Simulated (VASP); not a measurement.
# ZnPt (P4/mmm) in VASP: notebook

Runs on ZnPt. Level: PBEsol. Tasks: electric field gradients.

All numbers are computed with VASP 6.6.1; they aren't measurements. Logs are shortened: lines on timing, memory, paths and dates and some standing lists are left out, and cuts for length are marked.

### 1 The cell of the first run

Symmetry: P4/mmm, No. 123, tetragonal system. The conventional cell has a = 2.825 Å, b = 2.825 Å, c = 3.463 Å, α = 90.00°, β = 90.00°, γ = 90.00°. Within 3.5 Å of Zn (site symmetry 4/mmm) lie 8 Pt at 2.64 Å and 6 Zn at 2.83 to 3.46 Å. Within 3.5 Å of Pt (site symmetry 4/mmm) lie 8 Zn at 2.64 Å and 6 Pt at 2.83 to 3.46 Å.

### 2 Electric field gradients, PBEsol (13.82 Å³/atom)

Input file INCAR:

```
SYSTEM = ZnPt
  PREC = Accurate
  ENCUT = 520
  EDIFF = 1E-8
  ISMEAR = -1
  SIGMA = 0.05
  LREAL = .FALSE.
  LASPH = .TRUE.
  NELM = 100
  ALGO = Normal
  ISIF = 2
  LWAVE = .FALSE.
  LCHARG = .FALSE.
  GGA = PS
  LEFG = .TRUE.
  NBANDS = 18
```

Input file KPOINTS:

```
regular mesh
0
G
  11 11 9
  0 0 0
```

Input file POSCAR:

```
ZnPt
1.0
    2.8252925524      0.0000000000      0.0000000000
    0.0000000000      2.8252925524      0.0000000000
    0.0000000000      0.0000000000      3.4625617524
Zn Pt
1 1
Direct
    0.5000000000      0.5000000000      0.5000000000
    0.0000000000      0.0000000000      0.0000000000
```

Potentials or basis: VASP PAW PBE potentials, release 64 (Zn, Pt).

On the command line:

```bash
$ cat potpaw_PBE.64/Zn/POTCAR potpaw_PBE.64/Pt/POTCAR > POTCAR
$ mpirun -np 1 vasp_std > vasp.out
```

OUTCAR:

```text
SYSTEM = ZnPt
   PREC = Accurate
   ENCUT = 520
   EDIFF = 1E-8
   ISMEAR = -1
   LREAL = .FALSE.
   LASPH = .TRUE.
   NELM = 100
   ISIF = 2
   GGA = PS

 ion  position               nearest neighbor table
   1  0.500  0.500  0.500-   2 2.64   2 2.64   2 2.64   2 2.64   2 2.64   2 2.64   2 2.64   2 2.64

   2  0.000  0.000  0.000-   1 2.64   1 2.64   1 2.64   1 2.64   1 2.64   1 2.64   1 2.64   1 2.64

  LATTYP: Found a simple tetragonal cell.
 ALAT       =     2.8252925524
 C/A-ratio  =     1.2255586592

  Lattice vectors:

 A1 = (   2.8252925524,   0.0000000000,   0.0000000000)
 A2 = (   0.0000000000,   2.8252925524,   0.0000000000)
 A3 = (   0.0000000000,   0.0000000000,   3.4625617524)

Analysis of symmetry for initial positions (statically):
=====================================================================
 Subroutine PRICEL returns:
 Original cell was already a primitive cell.

 Routine SETGRP: Setting up the symmetry group for a
 simple tetragonal supercell.

 Subroutine GETGRP returns: Found 16 space group operations
 (whereof 16 operations were pure point group operations)
 out of a pool of 16 trial point group operations.

The static configuration has the point symmetry D_4h.

Analysis of symmetry for dynamics (positions and initial velocities):
=====================================================================
 Subroutine PRICEL returns:
 Original cell was already a primitive cell.

 Routine SETGRP: Setting up the symmetry group for a
 simple tetragonal supercell.

 Subroutine GETGRP returns: Found 16 space group operations
 (whereof 16 operations were pure point group operations)
 out of a pool of 16 trial point group operations.

The dynamic configuration has the point symmetry D_4h.

 Subroutine INISYM returns: Found 16 space group operations
 (whereof 16 operations are pure point group operations),
 and found     1 'primitive' translations

----------------------------------------------------------------------------------------

                                     Primitive cell

  volume of cell :      27.6391

  direct lattice vectors                    reciprocal lattice vectors
     2.825292552  0.000000000  0.000000000     0.353945647  0.000000000  0.000000000
     0.000000000  2.825292552  0.000000000     0.000000000  0.353945647  0.000000000
     0.000000000  0.000000000  3.462561752     0.000000000  0.000000000  0.288803514

  length of vectors
     2.825292552  2.825292552  3.462561752     0.353945647  0.353945647  0.288803514

  position of ions in fractional coordinates (direct lattice)
     0.500000000  0.500000000  0.500000000
     0.000000000  0.000000000  0.000000000

  ion indices of the primitive-cell ions
   primitive index   ion index
                 1           1
                 2           2

----------------------------------------------------------------------------------------

 KPOINTS: regular mesh

Automatic generation of k-mesh.
 Grid dimensions read from file:
 generate k-points for:   11   11    9

 Generating k-lattice:

  Cartesian coordinates                     Fractional coordinates (reciprocal lattice)
     0.032176877  0.000000000  0.000000000     0.090909091  0.000000000  0.000000000
     0.000000000  0.032176877  0.000000000     0.000000000  0.090909091  0.000000000
     0.000000000  0.000000000  0.032089279     0.000000000  0.000000000  0.111111111

  Length of vectors
     0.032176877  0.032176877  0.032089279

  Shift w.r.t. Gamma in fractional coordinates (k-lattice)
     0.000000000  0.000000000  0.000000000

 Subroutine IBZKPT returns following result:
 ===========================================

 Found    105 irreducible k-points:

 Following reciprocal coordinates:
            Coordinates               Weight
  0.000000  0.000000  0.000000      1.000000
  0.090909  0.000000  0.000000      4.000000
  0.181818  0.000000  0.000000      4.000000
  0.272727  0.000000  0.000000      4.000000
  0.363636  0.000000  0.000000      4.000000
  0.454545  0.000000  0.000000      4.000000
[... 16 lines left out ...]
  0.090909  0.000000  0.111111      8.000000
  0.181818  0.000000  0.111111      8.000000
 [... further k-points ...]
   k-points           NKPTS =    105   k-points in BZ     NKDIM =    105   number of bands    NBANDS=     18
   number of dos      NEDOS =    301   number of ions     NIONS =      2
   total plane-waves  NPLWV =  16128
   dimension x,y,z NGX =    24 NGY =   24 NGZ =   28
   dimension x,y,z NGXF=    48 NGYF=   48 NGZF=   56
   ions per type =               1   1
   NGX,Y,Z   is equivalent  to a cutoff of  14.12, 14.12, 13.44 a.u.
   NGXF,Y,Z  is equivalent  to a cutoff of  28.24, 28.24, 26.89 a.u.
 SYSTEM =  ZnPt
   PREC   = accura    normal or accurate (medium, high low for compatibility)
   ISTART =      0    job   : 0-new  1-cont  2-samecut
   ICHARG =      2    charge: 1-file 2-atom 10-const
   ISPIN  =      1    spin polarized calculation?
   LNONCOLLINEAR =      F non collinear calculations
   LSORBIT =      F    spin-orbit coupling
   LASPH  =      T    aspherical Exc in radial PAW
   ENCUT  =  520.0 eV  38.22 Ry    6.18 a.u.   5.25  5.25  6.44*2*pi/ulx,y,z
   NELM   =    100;   NELMIN=  2; NELMDL= -5     # of ELM steps
   EDIFF  = 0.1E-07   stopping-criterion for ELM
   LREAL  =      F    real-space projection
   EDIFFG = 0.1E-06   stopping-criterion for IOM
   NSW    =      0    number of steps for IOM
   IBRION =     -1    ionic relax: 0-MD 1-quasi-New 2-CG
   NFREE  =      0    steps in history (QN), initial steepest desc. (CG)
   ISIF   =      2    stress and relaxation
   ISYM   =      2    0-nonsym 1-usesym 2-fastsym
   POTIM  = 0.5000    time-step for ionic-motion
   TEBEG  =    0.0;   TEEND  =   0.0 temperature during run
   PSTRESS=    0.0 pullay stress
   NELECT =      22.0000    total number of electrons
   NUPDOWN=      -1.0000    fix difference up-down
   EMIN   =  10.00;   EMAX   =-10.00  energy-range for DOS
   EFERMI =   0.00;   METHOD = LEGACY
   ISMEAR =    -1;   SIGMA  =   0.05  broadening in eV -4-tet -1-fermi 0-gaus
   EFERMI_NEDOS =   21; number of points for ismear=-14 and -15
   IALGO  =     38    algorithm
   IMIX   =      4    mixing-type and parameters
     AMIX     =   0.40;   BMIX     =  1.00
     AMIX_MAG =   1.60;   BMIX_MAG =  1.00
  volume/ion in A,a.u.               =      13.82        93.26
  Fermi-wavevector in a.u.,A,eV,Ry     =   1.517193  2.867080 31.318920  2.301876
  Thomas-Fermi vector in A             =   2.626482
   LORBIT       =      0    0 simple, 1 ext, 2 COOP (PROOUT), +10 PAW based schemes
   GGA     = PS    functional components
   LHFCALC =     F    Hartree Fock is set to
   AEXX    =    0.0000 exact exchange contribution
   IVDW    =     0    specifies the selected vdW correction
   LEPSILON=     F    determine dielectric tensor
   LRPA    =     F    only Hartree local field effects (RPA)
 non-spin polarized calculation
  energy-cutoff  :      520.00
  volume of cell :       27.64
 maximum number of plane-waves:       759
 NGX is ok and might be reduce to    24
   NGX = 11   NGY = 11   NGZ = 13

 number of electron      22.0000018 magnetization

 Free energy of the ion-electron system (eV)
  ---------------------------------------------------
  ext. energy  EPLUGINS =         0.00000000
  ---------------------------------------------------
  free energy    TOTEN  =        -9.67451280 eV

  energy without entropy =       -9.66943418  energy(sigma->0) =       -9.67197349

 E-fermi :   7.6919     XC(G=0): -13.2088

 val. band max:        7.6346893307   @ k =   0.4545   0.4545   0.1111
 cond. band min:       7.7000597509   @ k =   0.0000   0.0000   0.2222
 fundamental gap:      0.0653704202
 Fermi energy:         7.6919136395

 k-point     1 :       0.0000    0.0000    0.0000
  band No.  band energies     occupation
      1      -3.0370      2.00000
      2      -0.1588      2.00000
      3      -0.0811      2.00000
      4       0.7618      2.00000
      5       0.7618      2.00000
      6       1.0223      2.00000
[... 10 lines left out ...]
     17      23.7505      0.00000
     18      25.2873      0.00000

 k-point     2 :       0.0909    0.0000    0.0000
  band No.  band energies     occupation
      1      -2.8487      2.00000
      2      -0.1002      2.00000
      3      -0.0268      2.00000
      4       0.7441      2.00000
      5       0.7782      2.00000
      6       1.0047      2.00000
[... 10 lines left out ...]
     17      24.9131      0.00000
     18      25.4043      0.00000
[... 442 lines left out ...]
 k-point    24 :       0.1818    0.0000    0.1111
  band No.  band energies     occupation
      1      -2.1337      2.00000
      2       0.0576      2.00000
      3       0.1866      2.00000
      4       0.7133      2.00000
      5       0.8097      2.00000
      6       0.9695      2.00000
[... 10 lines left out ...]
     17      25.1731      0.00000
     18      26.2012      0.00000

 [... further k-points ...]
[... 5 lines left out ...]
  --------------------------------------------------------------------------------------
  -------------------------------------------------------------------------------------
  Total        0.4399961      0.4399961      0.4050599      0.0000000      0.0000000      0.0000000
  in kB       25.5055711     25.5055711     23.4804007      0.0000000      0.0000000      0.0000000
  external PRESSURE =      24.8305143 kB  Pullay stress =       0.0000000 kB

 VOLUME and BASIS-vectors are now :
 -----------------------------------------------------------------------------
  energy-cutoff  :      520.00
  volume of cell :       27.64
      direct lattice vectors                 reciprocal lattice vectors
     2.825292552  0.000000000  0.000000000     0.353945647  0.000000000  0.000000000
     0.000000000  2.825292552  0.000000000     0.000000000  0.353945647  0.000000000
     0.000000000  0.000000000  3.462561752     0.000000000  0.000000000  0.288803514

 POSITION                                       TOTAL-FORCE (eV/Angst)
 -----------------------------------------------------------------------------------
      1.41265      1.41265      1.73128         0.000000      0.000000      0.000000
      0.00000      0.00000      0.00000         0.000000      0.000000      0.000000
 -----------------------------------------------------------------------------------
    total drift:                                0.000000      0.000000     -0.000000

  FREE ENERGIE OF THE ION-ELECTRON SYSTEM (eV)
  ---------------------------------------------------
  free  energy   TOTEN  =        -9.6745127957 eV

  energy  without entropy=       -9.6694341769  energy(sigma->0) =       -9.67197349

 Electric field gradients (V/A^2)
---------------------------------------------------------------------
 ion       V_xx      V_yy      V_zz      V_xy      V_xz      V_yz
---------------------------------------------------------------------
   1      10.340    10.340   -20.680    -0.000     0.000    -0.000
   2     -99.900   -99.900   199.800    -0.000     0.000    -0.000
---------------------------------------------------------------------

 Electric field gradients after diagonalization (V/A^2)
 (convention: |V_zz| > |V_xx| > |V_yy|)
----------------------------------------------------------------------
 ion       V_xx      V_yy      V_zz     asymmetry (V_yy - V_xx)/ V_zz
----------------------------------------------------------------------
   1      10.340    10.340   -20.680       0.000
   2     -99.900   -99.900   199.800       0.000
----------------------------------------------------------------------

           NMR quadrupolar parameters

 Cq : quadrupolar parameter    Cq=e*Q*V_zz/h
 eta: asymmetry parameters     (V_yy - V_xx)/ V_zz
 Q  : nuclear electric quadrupole moment in mb (millibarn)
----------------------------------------------------------------------
 ion       Cq(MHz)       eta       Q (mb)
----------------------------------------------------------------------
   1      -0.050       0.000       1.000
   2       0.483       0.000       1.000
----------------------------------------------------------------------
```

It took 37 s on 1 thread of Intel Xeon Platinum 8259CL at 2.50GHz (Skylake/Cascade Lake), shared host; peak memory 0.18 GiB.

What came out:

| Property | Result |
| --- | --- |
| Free energy | -9.6745 eV |
| Pressure | 2.5 GPa |
| Band gap on the k mesh | zero (bands 11 and 12 overlap by 4.40 eV) |
| Largest electric field gradient by atom | Zn -20.7; Pt +199.8 V/Å² |

Electric field gradients, principal values (V/Å²):
```
atom    least   middle  greatest (by size)
1 Zn   10.340   10.340             -20.680
2 Pt  -99.900  -99.900             199.800
```

Caveat: without QUAD_EFG the Cq values of the log hold for a quadrupole moment of 1 mb, not for the nuclei; the PAW data sets were made with another functional, which shifts forces and pressure a little; spin-orbit coupling is left out, which moves the levels of the heavy elements.

(Part 1 of 2 ends here.)
